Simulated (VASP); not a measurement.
# Si (I4/mmm) in VASP: single point with PBE

Aim: the single point of Si with PBE.

Program: VASP 6.6.1. These are calculated values, not measurements. Logs are shortened: lines on timing, memory, paths and dates and some standing lists are left out, and cuts for length are marked.

### 1 The structure

The structure is tetragonal, space group I4/mmm (No. 139). The conventional cell has a = 6.651 Å, b = 6.651 Å, c = 3.845 Å, α = 90.00°, β = 90.00°, γ = 90.00°. Si (site symmetry m2m) has 4 Si at 2.34 to 2.38 Å as nearest neighbours.

This isn't the form of Si at room conditions, which is diamond.

### 2 Single point, PBE

Input file INCAR:

```
PREC = Accurate
ENCUT = 520
EDIFF = 1E-6
ISMEAR = -1
SIGMA = 0.05
LREAL = False
LASPH = True
NELM = 60
ALGO = Normal
ISIF = 2
LWAVE = False
LCHARG = False
GGA = PE
NBANDS = 16
```

Input file KPOINTS:

```
regular mesh
0
Gamma
  7 7 7
```

Input file POSCAR:

```
Si
1.0
   -3.3254440000      3.3254440000      1.9223860000
    3.3254440000     -3.3254440000      1.9223860000
    3.3254440000      3.3254440000     -1.9223860000
Si
4
Direct
    0.1788010000      0.1788010000      0.3576020000
    0.8211990000      0.8211990000      0.6423980000
    0.1788010000      0.8211990000      0.0000000000
    0.8211990000      0.1788010000      0.0000000000
```

Potentials or basis: VASP PAW PBE potentials, release 64 (Si).

Launch:

```console
$ cat potpaw_PBE.64/Si/POTCAR > POTCAR
$ mpirun -np 1 vasp_std > vasp.out
```

OUTCAR:

```text
PREC = Accurate
   ENCUT = 520
   EDIFF = 1E-6
   ISMEAR = -1
   LREAL = False
   LASPH = True
   NELM = 60
   ISIF = 2
   GGA = PE

 ion  position               nearest neighbor table
   1  0.179  0.179  0.358-   2 2.34   2 2.34   3 2.38   4 2.38
   2  0.821  0.821  0.642-   1 2.34   1 2.34   4 2.38   3 2.38
   3  0.179  0.821  0.000-   4 2.34   4 2.34   2 2.38   1 2.38
   4  0.821  0.179  0.000-   3 2.34   3 2.34   2 2.38   1 2.38

  LATTYP: Found a body centered tetragonal cell.
 ALAT       =     6.6508880000
 C/A-ratio  =     0.5780840092

  Lattice vectors:

 A1 = (  -3.3254440000,   3.3254440000,   1.9223860000)
 A2 = (   3.3254440000,  -3.3254440000,   1.9223860000)
 A3 = (   3.3254440000,   3.3254440000,  -1.9223860000)

Analysis of symmetry for initial positions (statically):
=====================================================================
 Subroutine PRICEL returns:
 Original cell was already a primitive cell.

 Routine SETGRP: Setting up the symmetry group for a
 body centered tetragonal supercell.

 Subroutine GETGRP returns: Found 16 space group operations
 (whereof 16 operations were pure point group operations)
 out of a pool of 16 trial point group operations.

The static configuration has the point symmetry D_4h.

Analysis of symmetry for dynamics (positions and initial velocities):
=====================================================================
 Subroutine PRICEL returns:
 Original cell was already a primitive cell.

 Routine SETGRP: Setting up the symmetry group for a
 body centered tetragonal supercell.

 Subroutine GETGRP returns: Found 16 space group operations
 (whereof 16 operations were pure point group operations)
 out of a pool of 16 trial point group operations.

The dynamic configuration has the point symmetry D_4h.

 Subroutine INISYM returns: Found 16 space group operations
 (whereof 16 operations are pure point group operations),
 and found     1 'primitive' translations

----------------------------------------------------------------------------------------

                                     Primitive cell

  volume of cell :      85.0354

  direct lattice vectors                    reciprocal lattice vectors
    -3.325444000  3.325444000  1.922386000     0.000000000  0.150355862  0.260093446
     3.325444000 -3.325444000  1.922386000     0.150355862  0.000000000  0.260093446
     3.325444000  3.325444000 -1.922386000     0.150355862  0.150355862  0.000000000

  length of vectors
     5.080622356  5.080622356  5.080622356     0.300425509  0.300425509  0.212635300

  position of ions in fractional coordinates (direct lattice)
     0.178801000  0.178801000  0.357602000
     0.821199000  0.821199000  0.642398000
     0.178801000  0.821199000  0.000000000
     0.821199000  0.178801000  0.000000000

  ion indices of the primitive-cell ions
   primitive index   ion index
                 1           1
                 2           2
                 3           3
                 4           4

----------------------------------------------------------------------------------------

 KPOINTS: regular mesh

Automatic generation of k-mesh.
 Grid dimensions read from file:
 generate k-points for:    7    7    7

 Generating k-lattice:

  Cartesian coordinates                     Fractional coordinates (reciprocal lattice)
     0.000000000  0.021479409  0.037156207     0.142857143 -0.000000000  0.000000000
     0.021479409  0.000000000  0.037156207    -0.000000000  0.142857143  0.000000000
     0.021479409  0.021479409  0.000000000     0.000000000  0.000000000  0.142857143

  Length of vectors
     0.042917930  0.042917930  0.030376471

  Shift w.r.t. Gamma in fractional coordinates (k-lattice)
     0.000000000  0.000000000  0.000000000

 Subroutine IBZKPT returns following result:
 ===========================================

 Found     40 irreducible k-points:

 Following reciprocal coordinates:
            Coordinates               Weight
  0.000000  0.000000  0.000000      1.000000
  0.142857 -0.000000  0.000000      8.000000
  0.285714 -0.000000  0.000000      8.000000
  0.428571 -0.000000  0.000000      8.000000
  0.142857  0.142857  0.000000      8.000000
  0.285714  0.142857  0.000000     16.000000
[... 16 lines left out ...]
 -0.142857  0.285714  0.142857      8.000000
 -0.428571  0.428571  0.142857      8.000000
 [... further k-points ...]
   k-points           NKPTS =     40   k-points in BZ     NKDIM =     40   number of bands    NBANDS=     16
   number of dos      NEDOS =    301   number of ions     NIONS =      4
   total plane-waves  NPLWV =  64000
   dimension x,y,z NGX =    40 NGY =   40 NGZ =   40
   dimension x,y,z NGXF=    80 NGYF=   80 NGZF=   80
   ions per type =               4
   NGX,Y,Z   is equivalent  to a cutoff of  13.09, 13.09, 13.09 a.u.
   NGXF,Y,Z  is equivalent  to a cutoff of  26.18, 26.18, 26.18 a.u.
 SYSTEM =  unknown system
   PREC   = accura    normal or accurate (medium, high low for compatibility)
   ISTART =      0    job   : 0-new  1-cont  2-samecut
   ICHARG =      2    charge: 1-file 2-atom 10-const
   ISPIN  =      1    spin polarized calculation?
   LNONCOLLINEAR =      F non collinear calculations
   LSORBIT =      F    spin-orbit coupling
   LASPH  =      T    aspherical Exc in radial PAW
   ENCUT  =  520.0 eV  38.22 Ry    6.18 a.u.   9.45  9.45  9.45*2*pi/ulx,y,z
   NELM   =     60;   NELMIN=  2; NELMDL= -5     # of ELM steps
   EDIFF  = 0.1E-05   stopping-criterion for ELM
   LREAL  =      F    real-space projection
   EDIFFG = 0.1E-04   stopping-criterion for IOM
   NSW    =      0    number of steps for IOM
   IBRION =     -1    ionic relax: 0-MD 1-quasi-New 2-CG
   NFREE  =      0    steps in history (QN), initial steepest desc. (CG)
   ISIF   =      2    stress and relaxation
   ISYM   =      2    0-nonsym 1-usesym 2-fastsym
   POTIM  = 0.5000    time-step for ionic-motion
   TEBEG  =    0.0;   TEEND  =   0.0 temperature during run
   PSTRESS=    0.0 pullay stress
   NELECT =      16.0000    total number of electrons
   NUPDOWN=      -1.0000    fix difference up-down
   EMIN   =  10.00;   EMAX   =-10.00  energy-range for DOS
   EFERMI =   0.00;   METHOD = LEGACY
   ISMEAR =    -1;   SIGMA  =   0.05  broadening in eV -4-tet -1-fermi 0-gaus
   EFERMI_NEDOS =   21; number of points for ismear=-14 and -15
   IALGO  =     38    algorithm
   IMIX   =      4    mixing-type and parameters
     AMIX     =   0.40;   BMIX     =  1.00
     AMIX_MAG =   1.60;   BMIX_MAG =  1.00
  volume/ion in A,a.u.               =      21.26       143.46
  Fermi-wavevector in a.u.,A,eV,Ry     =   0.938098  1.772748 11.973506  0.880028
  Thomas-Fermi vector in A             =   2.065276
   LORBIT       =      0    0 simple, 1 ext, 2 COOP (PROOUT), +10 PAW based schemes
   GGA     = PE    functional components
   LHFCALC =     F    Hartree Fock is set to
   AEXX    =    0.0000 exact exchange contribution
   IVDW    =     0    specifies the selected vdW correction
   LEPSILON=     F    determine dielectric tensor
   LRPA    =     F    only Hartree local field effects (RPA)
 non-spin polarized calculation
  energy-cutoff  :      520.00
  volume of cell :       85.04
 maximum number of plane-waves:      2319
 NGX is ok and might be reduce to    40
   NGX = 19   NGY = 19   NGZ = 19

 number of electron      16.0000000 magnetization

 Free energy of the ion-electron system (eV)
  ---------------------------------------------------
  ext. energy  EPLUGINS =         0.00000000
  ---------------------------------------------------
  free energy    TOTEN  =       -21.28674765 eV

  energy without entropy =      -21.28662144  energy(sigma->0) =      -21.28668454

 E-fermi :   5.5216     XC(G=0):  -9.0823

 val. band max:        5.2819041537   @ k =  -0.4286   0.4286   0.4286
 cond. band min:       5.7228808996   @ k =  -0.1429  -0.1429   0.1429
 fundamental gap:      0.4409767459
 Fermi energy:         5.5215674687

 k-point     1 :       0.0000    0.0000    0.0000
  band No.  band energies     occupation
      1      -6.5956      2.00000
      2      -2.3761      2.00000
      3      -0.1166      2.00000
      4      -0.1166      2.00000
      5       1.6970      2.00000
      6       3.9568      2.00000
[... 8 lines left out ...]
     15      10.9221      0.00000
     16      12.4097      0.00000

 k-point     2 :       0.1429   -0.0000    0.0000
  band No.  band energies     occupation
      1      -6.3710      2.00000
      2      -2.4131      2.00000
      3      -0.4045      2.00000
      4       0.1700      2.00000
      5       1.8601      2.00000
      6       2.8872      2.00000
[... 8 lines left out ...]
     15      10.3220      0.00000
     16      13.5081      0.00000

 k-point     3 :       0.2857   -0.0000    0.0000
  band No.  band energies     occupation
      1      -5.7251      2.00000
      2      -2.3526      2.00000
      3      -1.2721      2.00000
      4       0.1722      2.00000
      5       1.5813      2.00000
      6       2.0335      2.00000
[... 8 lines left out ...]
     15      11.7001      0.00000
     16      11.8433      0.00000

 k-point     4 :       0.4286   -0.0000    0.0000
  band No.  band energies     occupation
      1      -4.8433      2.00000
      2      -2.4861      2.00000
      3      -2.1043      2.00000
      4      -0.5362      2.00000
      5       1.1447      2.00000
      6       1.9834      2.00000
[... 8 lines left out ...]
     15      11.0775      0.00000
     16      13.2182      0.00000

 k-point     5 :       0.1429    0.1429    0.0000
  band No.  band energies     occupation
      1      -5.8299      2.00000
      2      -2.1440      2.00000
      3      -0.5722      2.00000
      4      -0.5021      2.00000
      5       1.5946      2.00000
      6       2.2051      2.00000
[... 8 lines left out ...]
     15      11.5449      0.00000
     16      11.7615      0.00000

 k-point     6 :       0.2857    0.1429    0.0000
  band No.  band energies     occupation
      1      -4.9847      2.00000
      2      -2.2667      2.00000
      3      -1.8098      2.00000
      4      -0.8449      2.00000
      5       1.1877      2.00000
      6       2.2445      2.00000
[... 8 lines left out ...]
     15      11.8114      0.00000
     16      13.1259      0.00000
[... 267 lines left out ...]
 k-point    21 :       0.4286    0.2857    0.1429
  band No.  band energies     occupation
      1      -5.1322      2.00000
      2      -3.7874      2.00000
      3      -0.5543      2.00000
      4      -0.5258      2.00000
      5       1.9668      2.00000
      6       2.5902      2.00000
[... 8 lines left out ...]
     15      11.6188      0.00000
     16      11.6457      0.00000

 k-point    22 :      -0.2857    0.2857    0.1429
  band No.  band energies     occupation
      1      -6.0474      2.00000
      2      -3.7136      2.00000
      3      -1.2036      2.00000
      4       1.5874      2.00000
      5       2.4311      2.00000
      6       3.2660      2.00000
[... 8 lines left out ...]
     15      12.0394      0.00000
     16      12.3654      0.00000

 k-point    23 :      -0.1429    0.2857    0.1429
  band No.  band energies     occupation
      1      -5.9335      2.00000
      2      -3.3208      2.00000
      3      -1.5133      2.00000
      4       1.7053      2.00000
      5       2.1247      2.00000
      6       2.5153      2.00000
[... 8 lines left out ...]
     15      11.0470      0.00000
     16      12.0876      0.00000

 k-point    24 :      -0.4286    0.4286    0.1429
  band No.  band energies     occupation
      1      -5.5891      2.00000
      2      -4.4532      2.00000
      3      -1.1912      2.00000
      4       1.8486      2.00000
      5       2.0391      2.00000
      6       3.1054      2.00000
[... 8 lines left out ...]
     15      10.8576      0.00000
     16      12.3574      0.00000

 [... further k-points ...]

------------------------ aborting loop because EDIFF is reached ----------------------------------------

  FORCE on cell =-STRESS in cart. coord.  units (eV):
  Direction    XX          YY          ZZ          XY          YZ          ZX
  --------------------------------------------------------------------------------------
  -------------------------------------------------------------------------------------
  Total        0.6885469      0.6885469      0.6968154      0.0000000      0.0000000     -0.0000000
  in kB       12.9731141     12.9731141     13.1289037      0.0000000      0.0000000     -0.0000000
  external PRESSURE =      13.0250439 kB  Pullay stress =       0.0000000 kB

 VOLUME and BASIS-vectors are now :
 -----------------------------------------------------------------------------
  energy-cutoff  :      520.00
  volume of cell :       85.04
      direct lattice vectors                 reciprocal lattice vectors
    -3.325444000  3.325444000  1.922386000     0.000000000  0.150355862  0.260093446
     3.325444000 -3.325444000  1.922386000     0.150355862  0.000000000  0.260093446
     3.325444000  3.325444000 -1.922386000     0.150355862  0.150355862  0.000000000

 POSITION                                       TOTAL-FORCE (eV/Angst)
 -----------------------------------------------------------------------------------
      1.18919      1.18919      0.00000        -0.005241     -0.005241      0.000000
      2.13626      2.13626      1.92239         0.005241      0.005241     -0.000000
      2.13626     -2.13626      1.92239         0.005241     -0.005241      0.000000
     -2.13626      2.13626      1.92239        -0.005241      0.005241      0.000000
 -----------------------------------------------------------------------------------
    total drift:                                0.000000     -0.000000      0.000000

  FREE ENERGIE OF THE ION-ELECTRON SYSTEM (eV)
  ---------------------------------------------------
  free  energy   TOTEN  =       -21.2867476457 eV

  energy  without entropy=      -21.2866214381  energy(sigma->0) =      -21.28668454
```

Wall time 91 s (1 thread of Intel Xeon 8259CL, shared host); peak memory 0.24 GiB.

Results:

```
Free energy            : -21.2867 eV
Pressure               : 1.3 GPa
Largest force          : 0.007 eV/Å
Band gap on the k mesh : 0.44 eV, indirect (least direct gap 0.63 eV)
```

Forces in eV/Å, atoms in the order of the input:
```
Si  -0.005 -0.005  0.000
Si   0.005  0.005  0.000
Si   0.005 -0.005  0.000
Si  -0.005  0.005  0.000
```

Levels at points of the mesh, in eV from the valence-band top:
```csv
k point,band 5,band 6,band 7,band 8,band 9,band 10,band 11,band 12
"(0.00, 0.00, 0.00)",-3.58,-1.33,-1.33,-0.39,1.59,1.76,1.76,2.48
```

Caveat: an odd mesh through Γ misses points on the zone boundary, where band edges often lie.
